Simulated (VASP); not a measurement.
# Nb2AlC: cell size against the level of theory, part 2 of 3

How close do the usual functionals, with and without dispersion, come to the cell of Nb2AlC? The start is a computed cell from the Materials Project.

VASP 6.6.1, plane waves and PAW; the level of theory is named at each step.

So far. Step 2 (Relaxation with LDA): It ends with a largest force of 0.003 eV/Å and a pressure of 0.00 GPa. The conventional cell has a = 3.081 and c = 13.753 Å.

## Step 3: Relaxation with PBEsol

This step: PBEsol; plane waves and PAW (Al, Nb_sv, C) (VASP 6.6.1).

PBEsol restores the gradient expansion of exchange and is tuned for the cells of solids.

Contents of INCAR:

```
SYSTEM = Nb2AlC
PREC = Accurate
ENCUT = 560
EDIFF = 1E-06
NELM = 100
ISMEAR = -1
SIGMA = 0.05
LREAL = .FALSE.
ALGO = Normal
GGA = PS
NBANDS = 41
LASPH = .TRUE.
LORBIT = 11
LWAVE = .FALSE.
LCHARG = .FALSE.
KPAR = 8
IBRION = 2
NSW = 60
ISIF = 3
EDIFFG = -0.01
```

Contents of POSCAR:

```
Nb2AlC
1.0
    3.1225695162      0.0000000000      0.0000000000
   -1.5612847581      2.7042245261      0.0000000000
    0.0000000000      0.0000000000     13.9380655300
Al Nb C
2 4 2
Direct
    0.3333333300      0.6666666700      0.7500000000
    0.6666666700      0.3333333300      0.2500000000
    0.3333333300      0.6666666700      0.0897486000
    0.6666666700      0.3333333300      0.5897486000
    0.6666666700      0.3333333300      0.9102514000
    0.3333333300      0.6666666700      0.4102514000
    0.0000000000      0.0000000000      0.0000000000
    0.0000000000      0.0000000000      0.5000000000
```

Contents of KPOINTS:

```
Automatic mesh
0
Gamma
10 10 2
0 0 0
```

PAW data sets: Al, Nb_sv and C (PBE family, release 64).

Started as:

```
> mpirun -np 8 vasp_std
```

Output:

```text
[banner, memory and clock lines left out]
running    8 mpi-ranks, on    1 nodes
 distrk:  each k-point on    1 cores,    8 groups
 distr:  one band on    1 cores,    1 groups

 POSCAR found type information on POSCAR AlNbC
 POSCAR found :  3 types and       8 ions
 [... a notice as in an earlier step ...]

 [... a notice as in an earlier step ...]

 LDA part: xc-table for (Slater+PW92), standard interpolation
 POSCAR, INCAR and KPOINTS ok, starting setup
 FFT: planning ... GRIDC
 FFT: planning ... GRID_SOFT
 FFT: planning ... GRID
 WAVECAR not read
 entering main loop
       N       E                     dE             d eps       ncg     rms          rms(c)
DAV:   1     0.769866683132E+03    0.76987E+03   -0.36338E+04  2296   0.171E+03
DAV:   2    -0.111548005743E+02   -0.78102E+03   -0.76069E+03  2778   0.655E+02
DAV:   3    -0.800081845791E+02   -0.68853E+02   -0.67690E+02  3864   0.145E+02
DAV:   4    -0.843987616804E+02   -0.43906E+01   -0.43445E+01  3560   0.325E+01
DAV:   5    -0.847193029896E+02   -0.32054E+00   -0.31890E+00  3911   0.933E+00    0.209E+01
DAV:   6    -0.759251985916E+02    0.87941E+01   -0.55405E+01  3240   0.339E+01    0.598E+00
DAV:   7    -0.759506979483E+02   -0.25499E-01   -0.50122E+00  3688   0.102E+01    0.376E+00
DAV:   8    -0.759213347632E+02    0.29363E-01   -0.55794E-01  3200   0.345E+00    0.166E+00
DAV:   9    -0.759167172311E+02    0.46175E-02   -0.90752E-02  3552   0.190E+00    0.600E-01
DAV:  10    -0.759167477084E+02   -0.30477E-04   -0.19690E-02  3336   0.910E-01    0.101E-01
DAV:  11    -0.759168572366E+02   -0.10953E-03   -0.13793E-03  3416   0.265E-01    0.697E-02
DAV:  12    -0.759169039421E+02   -0.46706E-04   -0.26126E-04  3888   0.108E-01    0.118E-02
DAV:  13    -0.759169030377E+02    0.90440E-06   -0.20990E-05  3008   0.286E-02    0.540E-03
DAV:  14    -0.759169023356E+02    0.70205E-06   -0.31816E-06  2384   0.126E-02
   1 F= -.75916902E+02 E0= -.75907428E+02  d E =-.759169E+02
 curvature:   0.00 expect dE= 0.000E+00 dE for cont linesearch  0.000E+00
 trial: gam= 0.00000 g(F)=  0.108E+00 g(S)=  0.389E+00 ort = 0.000E+00 (trialstep = 0.100E+01)
 search vector abs. value=  0.497E+00
 bond charge predicted
       N       E                     dE             d eps       ncg     rms          rms(c)
DAV:   1    -0.787598227074E+02   -0.28429E+01   -0.14563E+02  3004   0.112E+02    0.170E+01
DAV:   2    -0.761489357205E+02    0.26109E+01   -0.17263E+01  3171   0.335E+01    0.556E+00
DAV:   3    -0.755669020124E+02    0.58203E+00   -0.21141E+00  3847   0.933E+00    0.233E+00
DAV:   4    -0.755841097101E+02   -0.17208E-01   -0.65705E-01  4061   0.298E+00    0.121E+00
DAV:   5    -0.756111848194E+02   -0.27075E-01   -0.75418E-02  3964   0.150E+00    0.967E-01
DAV:   6    -0.756434578859E+02   -0.32273E-01   -0.81872E-02  4122   0.136E+00    0.119E-01
DAV:   7    -0.756444757299E+02   -0.10178E-02   -0.77543E-03  4151   0.479E-01    0.536E-02
DAV:   8    -0.756445699053E+02   -0.94175E-04   -0.89675E-04  3413   0.145E-01    0.303E-02
DAV:   9    -0.756445741214E+02   -0.42160E-05   -0.63154E-05  3591   0.570E-02    0.488E-03
DAV:  10    -0.756445738210E+02    0.30036E-06   -0.31174E-06  2297   0.107E-02
   2 F= -.75644574E+02 E0= -.75637524E+02  d E =0.272329E+00
[... from here on, the cycles between the ionic steps are left out ...]
   3 F= -.76002727E+02 E0= -.75994370E+02  d E =-.858248E-01
   4 F= -.76002773E+02 E0= -.75994433E+02  d E =-.858711E-01
   5 F= -.76002747E+02 E0= -.75994423E+02  d E =-.858443E-01
   6 F= -.76005103E+02 E0= -.75996900E+02  d E =-.235627E-02
   7 F= -.76005152E+02 E0= -.75996963E+02  d E =-.240533E-02
   8 F= -.76005149E+02 E0= -.75996963E+02  d E =-.240264E-02
   9 F= -.76005020E+02 E0= -.75996791E+02  d E =0.128849E-03
 trial-energy change:    0.000129  1 .order    0.000104   -0.000492    0.000700
 step:   0.3468(harm=  0.3738)  dis= 0.00035  next Energy=   -76.005242 (dE=-0.929E-04)
 bond charge predicted
       N       E                     dE             d eps       ncg     rms          rms(c)
DAV:   1    -0.760061811851E+02   -0.11600E-02   -0.42379E-02  3071   0.184E+00    0.251E-01
DAV:   2    -0.760053726454E+02    0.80854E-03   -0.53270E-03  3419   0.566E-01    0.913E-02
DAV:   3    -0.760052172636E+02    0.15538E-03   -0.51282E-04  3596   0.144E-01    0.354E-02
DAV:   4    -0.760052159345E+02    0.13291E-05   -0.19181E-04  3945   0.533E-02    0.192E-02
DAV:   5    -0.760052253558E+02   -0.94213E-05   -0.14761E-05  2958   0.184E-02    0.133E-02
DAV:   6    -0.760052358766E+02   -0.10521E-04   -0.16686E-05  3474   0.178E-02    0.265E-03
DAV:   7    -0.760052373457E+02   -0.14691E-05   -0.17543E-06  1783   0.925E-03    0.128E-03
DAV:   8    -0.760052374592E+02   -0.11353E-06   -0.56690E-07  1452   0.660E-03
  10 F= -.76005237E+02 E0= -.75997035E+02  d E =-.881630E-04
 curvature:  -0.19 expect dE=-0.130E-04 dE for cont linesearch -0.187E-08
 trial: gam= 0.10374 g(F)=  0.810E-05 g(S)=  0.604E-04 ort = 0.234E-05 (trialstep = 0.794E+00)
 search vector abs. value=  0.750E-04
 reached required accuracy - stopping structural energy minimisation
```

Elapsed: 91 s, on 8 MPI ranks of Intel Xeon 6975P-C (Granite Rapids), shared host; peak memory 2.9 GiB; 9.7 min of CPU time.

Parts of OUTCAR (step 3):

```text
 Found     28 irreducible k-points:

   NELECT =      66.0000    total number of electrons

 E-fermi :  10.4544

 k-point     1 :       0.0000    0.0000    0.0000
  band No.  band energies     occupation
    ...
     30       9.5386      2.00000
     31      10.0894      1.99865
     32      10.0894      1.99865
     33      10.1183      1.99760
     34      10.1183      1.99760
     35      11.5164      0.00000
     36      11.5164      0.00000
     37      11.6200      0.00000
     38      11.6200      0.00000
     39      12.5515      0.00000
    ...

 k-point     2 :       0.1000   -0.0000    0.0000
  band No.  band energies     occupation
    ...
     30       9.6206      2.00000
     31       9.6554      2.00000
     32       9.7852      2.00000
     33      10.3033      1.90726
     34      10.3404      1.81439
     35      10.8707      0.00048
     36      11.3533      0.00000
     37      11.3897      0.00000
     38      11.4719      0.00000
     39      12.5514      0.00000
    ...

  Total       -0.0690597     -0.0690597      0.0219768      0.0000000      0.0000000      0.0000000
  in kB       -0.9642298     -0.9642298      0.3068458      0.0000000      0.0000000      0.0000000
  external PRESSURE =      -0.5405379 kB  Pullay stress =       0.0000000 kB

  energy-cutoff  :      560.00
  volume of cell :      114.75
      direct lattice vectors                 reciprocal lattice vectors
     3.094029305 -0.000000000  0.000000000     0.323203144  0.186601422 -0.000000000
    -1.547014653  2.679507979  0.000000000     0.000000000  0.373202845 -0.000000000
     0.000000000  0.000000000 13.841245627    -0.000000000 -0.000000000  0.072247833

 POSITION                                       TOTAL-FORCE (eV/Angst)
 -----------------------------------------------------------------------------------
     -0.00000      1.78634     10.38093         0.000000     -0.000000      0.000000
      1.54701      0.89317      3.46031         0.000000      0.000000      0.000000
     -0.00000      1.78634      1.22365        -0.000000     -0.000000      0.006480
      1.54701      0.89317      8.14428        -0.000000      0.000000      0.006480
      1.54701      0.89317     12.61759         0.000000      0.000000     -0.006480
     -0.00000      1.78634      5.69697        -0.000000     -0.000000     -0.006480
      0.00000      0.00000      0.00000         0.000000      0.000000      0.000000
      0.00000      0.00000      6.92062         0.000000     -0.000000      0.000000
 -----------------------------------------------------------------------------------
    total drift:                               -0.000022      0.000013     -0.000001

  FREE ENERGIE OF THE ION-ELECTRON SYSTEM (eV)
  ---------------------------------------------------
  free  energy   TOTEN  =       -76.0052374592 eV

  energy  without entropy=      -75.9888323182  energy(sigma->0) =      -75.99703489

 total charge
# of ion       s       p       d       tot
------------------------------------------
    1        0.425   0.369   0.000   0.794
    2        0.425   0.369   0.000   0.794
    3        2.177   6.059   2.476  10.713
    4        2.177   6.059   2.476  10.713
    5        2.177   6.059   2.476  10.713
    6        2.177   6.059   2.476  10.713
    7        0.889   1.546   0.000   2.435
    8        0.889   1.546   0.000   2.435
--------------------------------------------------
tot         11.334  28.068   9.905  49.308

[... 9 parts as in an earlier step ...]

[... 5 further parts left out ...]
```

The PAW data sets were made with PBE, which is usual practice but a small mismatch for other functionals.

The steps of the relaxation:

| step | energy less that of the first step (eV) | largest force (eV/Å) | pressure (GPa) | volume (Å³) |
| --- | --- | --- | --- | --- |
| 1 | 0.0000 | 0.7470 | -6.31 | 117.69 |
| 2 | 0.2723 | 1.3629 | 16.03 | 108.10 |
| 3 | -0.0858 | 0.1464 | 0.15 | 114.40 |
| 4 | -0.0859 | 0.1330 | 0.29 | 114.34 |
| 5 | -0.0858 | 0.1193 | 0.43 | 114.27 |
| 6 | -0.0882 | 0.0033 | 0.21 | 114.59 |
| 7 | -0.0883 | 0.0220 | 0.20 | 114.64 |
| 8 | -0.0882 | 0.0283 | 0.17 | 114.65 |
| 9 | -0.0881 | 0.0268 | -0.38 | 114.91 |
| 10 | -0.0883 | 0.0065 | -0.05 | 114.75 |

| conventional cell, symmetrised | before | after | change |
| --- | --- | --- | --- |
| a (Å) | 3.123 | 3.094 | -0.9 % |
| b (Å) | 3.123 | 3.094 | -0.9 % |
| c (Å) | 13.938 | 13.841 | -0.7 % |
| volume (Å³/atom) | 14.71 | 14.34 | -2.5 % |

The atoms that moved most (Å, as changes of fractional coordinates times the final cell):

| atom | dx | dy | dz | length |
| --- | --- | --- | --- | --- |
| Nb6 | 0.000 | 0.000 | 0.019 | 0.019 |
| Nb3 | 0.000 | 0.000 | -0.019 | 0.019 |
| Nb4 | 0.000 | 0.000 | -0.019 | 0.019 |
| Nb5 | 0.000 | 0.000 | 0.019 | 0.019 |

Final coordinates:

```
Al Nb C
1.0
     3.09403    0.00000    0.00000
    -1.54701    2.67951    0.00000
     0.00000    0.00000   13.84125
Al Nb C
2 4 2
Direct
  0.33333 0.66667 0.75000
  0.66667 0.33333 0.25000
  0.33333 0.66667 0.08841
  0.66667 0.33333 0.58841
  0.66667 0.33333 0.91159
  0.33333 0.66667 0.41159
  0.00000 0.00000 0.00000
  0.00000 0.00000 0.50000
```

This step gave:

```yaml
free_energy_toten: -76.0052 eV
energy_at_zero_smearing: -75.9970 eV
fermi_energy: 10.45 eV
pressure: -0.05405 GPa
scf_cycles_over_all_ionic_steps: 80
```

It ends at 14.34 Å³/atom, -2.5 % from the start, with -0.05 GPa left. The conventional cell has a = 3.094 and c = 13.841 Å.

## Step 4: Relaxation with r2SCAN

This step: r2SCAN; plane waves and PAW (Al, Nb_sv, C) (VASP 6.6.1).

r2SCAN adds the kinetic-energy density, costs more than a GGA and is run with LASPH.

INCAR: that of step 3 with these lines changed.

```diff
@@ -9,5 +9,5 @@
 ALGO = Normal
-GGA = PS
+METAGGA = R2SCAN
+LASPH = .TRUE.
 NBANDS = 41
-LASPH = .TRUE.
 LORBIT = 11
```

POSCAR is that of step 3.

KPOINTS is that of step 3.

Started as:

```
> mpirun -np 8 vasp_std
```

Output:

```text
[banner, memory and clock lines left out]
running    8 mpi-ranks, on    1 nodes
[...]
[... a notice as in an earlier step ...]

 [... a notice as in an earlier step ...]

 LDA part: xc-table for (None), standard interpolation
 POSCAR, INCAR and KPOINTS ok, starting setup
[...]
entering main loop
       N       E                     dE             d eps       ncg     rms          rms(c)
DAV:   1     0.714844816321E+03    0.71484E+03   -0.37463E+04  2296   0.177E+03
DAV:   2    -0.914986362620E+02   -0.80634E+03   -0.78495E+03  2780   0.678E+02
DAV:   3    -0.165232474192E+03   -0.73734E+02   -0.72443E+02  3912   0.151E+02
DAV:   4    -0.170937978145E+03   -0.57055E+01   -0.56486E+01  3760   0.357E+01
[...]
DAV:  13    -0.137537672718E+03    0.50956E-05   -0.14856E-05  3400   0.259E-02    0.637E-03
DAV:  14    -0.137537670577E+03    0.21415E-05   -0.38862E-06  2232   0.157E-02    0.324E-03
DAV:  15    -0.137537670677E+03   -0.99889E-07   -0.14049E-06  2056   0.680E-03
   1 F= -.13753767E+03 E0= -.13752616E+03  d E =-.137538E+03
[... from here on, the cycles between the ionic steps are left out ...]
   2 F= -.13749087E+03 E0= -.13748216E+03  d E =0.468051E-01
   3 F= -.13755597E+03 E0= -.13754568E+03  d E =-.182989E-01
   4 F= -.13755597E+03 E0= -.13754570E+03  d E =-.182977E-01
   5 F= -.13755805E+03 E0= -.13754820E+03  d E =-.208023E-02
   6 F= -.13755810E+03 E0= -.13754833E+03  d E =-.213581E-02
   7 F= -.13755810E+03 E0= -.13754833E+03  d E =-.213372E-02
   8 F= -.13755811E+03 E0= -.13754822E+03  d E =-.828214E-05
 trial-energy change:   -0.000008  1 .order   -0.000022   -0.000120    0.000076
 step:   0.4614(harm=  0.5578)  dis= 0.00033  next Energy=  -137.558131 (dE=-0.287E-04)
 reached required accuracy - stopping structural energy minimisation
```

It took 3.4 min on 8 MPI ranks; peak memory 3 GiB; 22 min of CPU time.

From OUTCAR (step 4):

```text
  Total       -0.0797731     -0.0797731     -0.0780931     -0.0000000      0.0000000      0.0000000
  in kB       -1.0956388     -1.0956388     -1.0725659     -0.0000000      0.0000000      0.0000000
  external PRESSURE =      -1.0879479 kB  Pullay stress =       0.0000000 kB

 POSITION                                       TOTAL-FORCE (eV/Angst)
 -----------------------------------------------------------------------------------
     -0.00000      1.79483     10.45356        -0.000000     -0.000000     -0.000000
      1.55436      0.89741      3.48452         0.000000      0.000000     -0.000000
     -0.00000      1.79483      1.23836         0.000000      0.000000     -0.009935
      1.55436      0.89741      8.20739        -0.000000     -0.000000     -0.009935
      1.55436      0.89741     12.69972        -0.000000     -0.000000      0.009935
     -0.00000      1.79483      5.73068         0.000000      0.000000      0.009935
     -0.00000      0.00000      0.00000         0.000000     -0.000000     -0.000000
     -0.00000     -0.00000      6.96904         0.000000     -0.000000     -0.000000
 -----------------------------------------------------------------------------------
    total drift:                               -0.000022      0.000013     -0.000001

  FREE ENERGIE OF THE ION-ELECTRON SYSTEM (eV)
  ---------------------------------------------------
  free  energy   TOTEN  =      -137.5581103826 eV

  energy  without entropy=     -137.5383299862  energy(sigma->0) =     -137.54822018

[... 2 parts as in an earlier step ...]

[... 2 further parts left out ...]
[key lines of the parts left out:]
E-fermi :  10.4534
```

The steps of the relaxation:

| step | energy less that of the first step (eV) | largest force (eV/Å) | pressure (GPa) | volume (Å³) |
| --- | --- | --- | --- | --- |
| 1 | 0.0000 | 0.4090 | -2.68 | 117.69 |
| 2 | 0.0468 | 0.5271 | 6.44 | 113.55 |
| 3 | -0.0183 | 0.1079 | 0.32 | 116.23 |
| 4 | -0.0183 | 0.1016 | 0.37 | 116.20 |
| 5 | -0.0204 | 0.0041 | 0.11 | 116.51 |
| 6 | -0.0204 | 0.0141 | 0.07 | 116.57 |
| 7 | -0.0204 | 0.0178 | 0.05 | 116.58 |
| 8 | -0.0204 | 0.0099 | -0.11 | 116.65 |

| conventional cell, symmetrised | before | after | change |
| --- | --- | --- | --- |
| a (Å) | 3.123 | 3.109 | -0.4 % |
| b (Å) | 3.123 | 3.109 | -0.4 % |
| c (Å) | 13.938 | 13.938 | +0.0 % |
| volume (Å³/atom) | 14.71 | 14.58 | -0.9 % |

The atoms that moved most (Å, as changes of fractional coordinates times the final cell):

| atom | dx | dy | dz | length |
| --- | --- | --- | --- | --- |
| Nb3 | 0.000 | 0.000 | -0.013 | 0.013 |
| Nb4 | 0.000 | 0.000 | -0.013 | 0.013 |
| Nb5 | 0.000 | 0.000 | 0.013 | 0.013 |
| Nb6 | 0.000 | 0.000 | 0.013 | 0.013 |

The relaxed structure:

```xyz
8
Lattice="3.1087 0.0000 0.0000 -1.5544 2.6922 0.0000 0.0000 0.0000 13.9381" Properties=species:S:1:pos:R:3 pbc="T T T"
Al    0.0000    1.7948   10.4536
Al    1.5544    0.8974    3.4845
Nb    0.0000    1.7948    1.2384
Nb    1.5544    0.8974    8.2074
Nb    1.5544    0.8974   12.6997
Nb    0.0000    1.7948    5.7307
C     0.0000    0.0000    0.0000
C     0.0000    0.0000    6.9690
```

It ends at 14.58 Å³/atom, -0.9 % from the start, with -0.11 GPa left. The conventional cell has a = 3.109 and c = 13.938 Å.

(Continued in part 3 of 3.)

[Lines on the potential files, build, host, timing and source positions are cut from VASP's logs without a mark.]

[Logs are printed without paths, hosts, clocks, repeated set-up lines and the standing remarks that a program may print on its own settings, such as how far it seeks lower states.]

[Hosts, paths, dates, database ids (printed as entryN), source tags and the programs' standing remarks are cut or masked in the printed files.]

[A measured line is paired with the nearest computed mode of its activity, which favours agreement.]

[In band tables of VASP the shares of atoms and orbitals are scaled to a sum of 1 inside the atoms' spheres.]
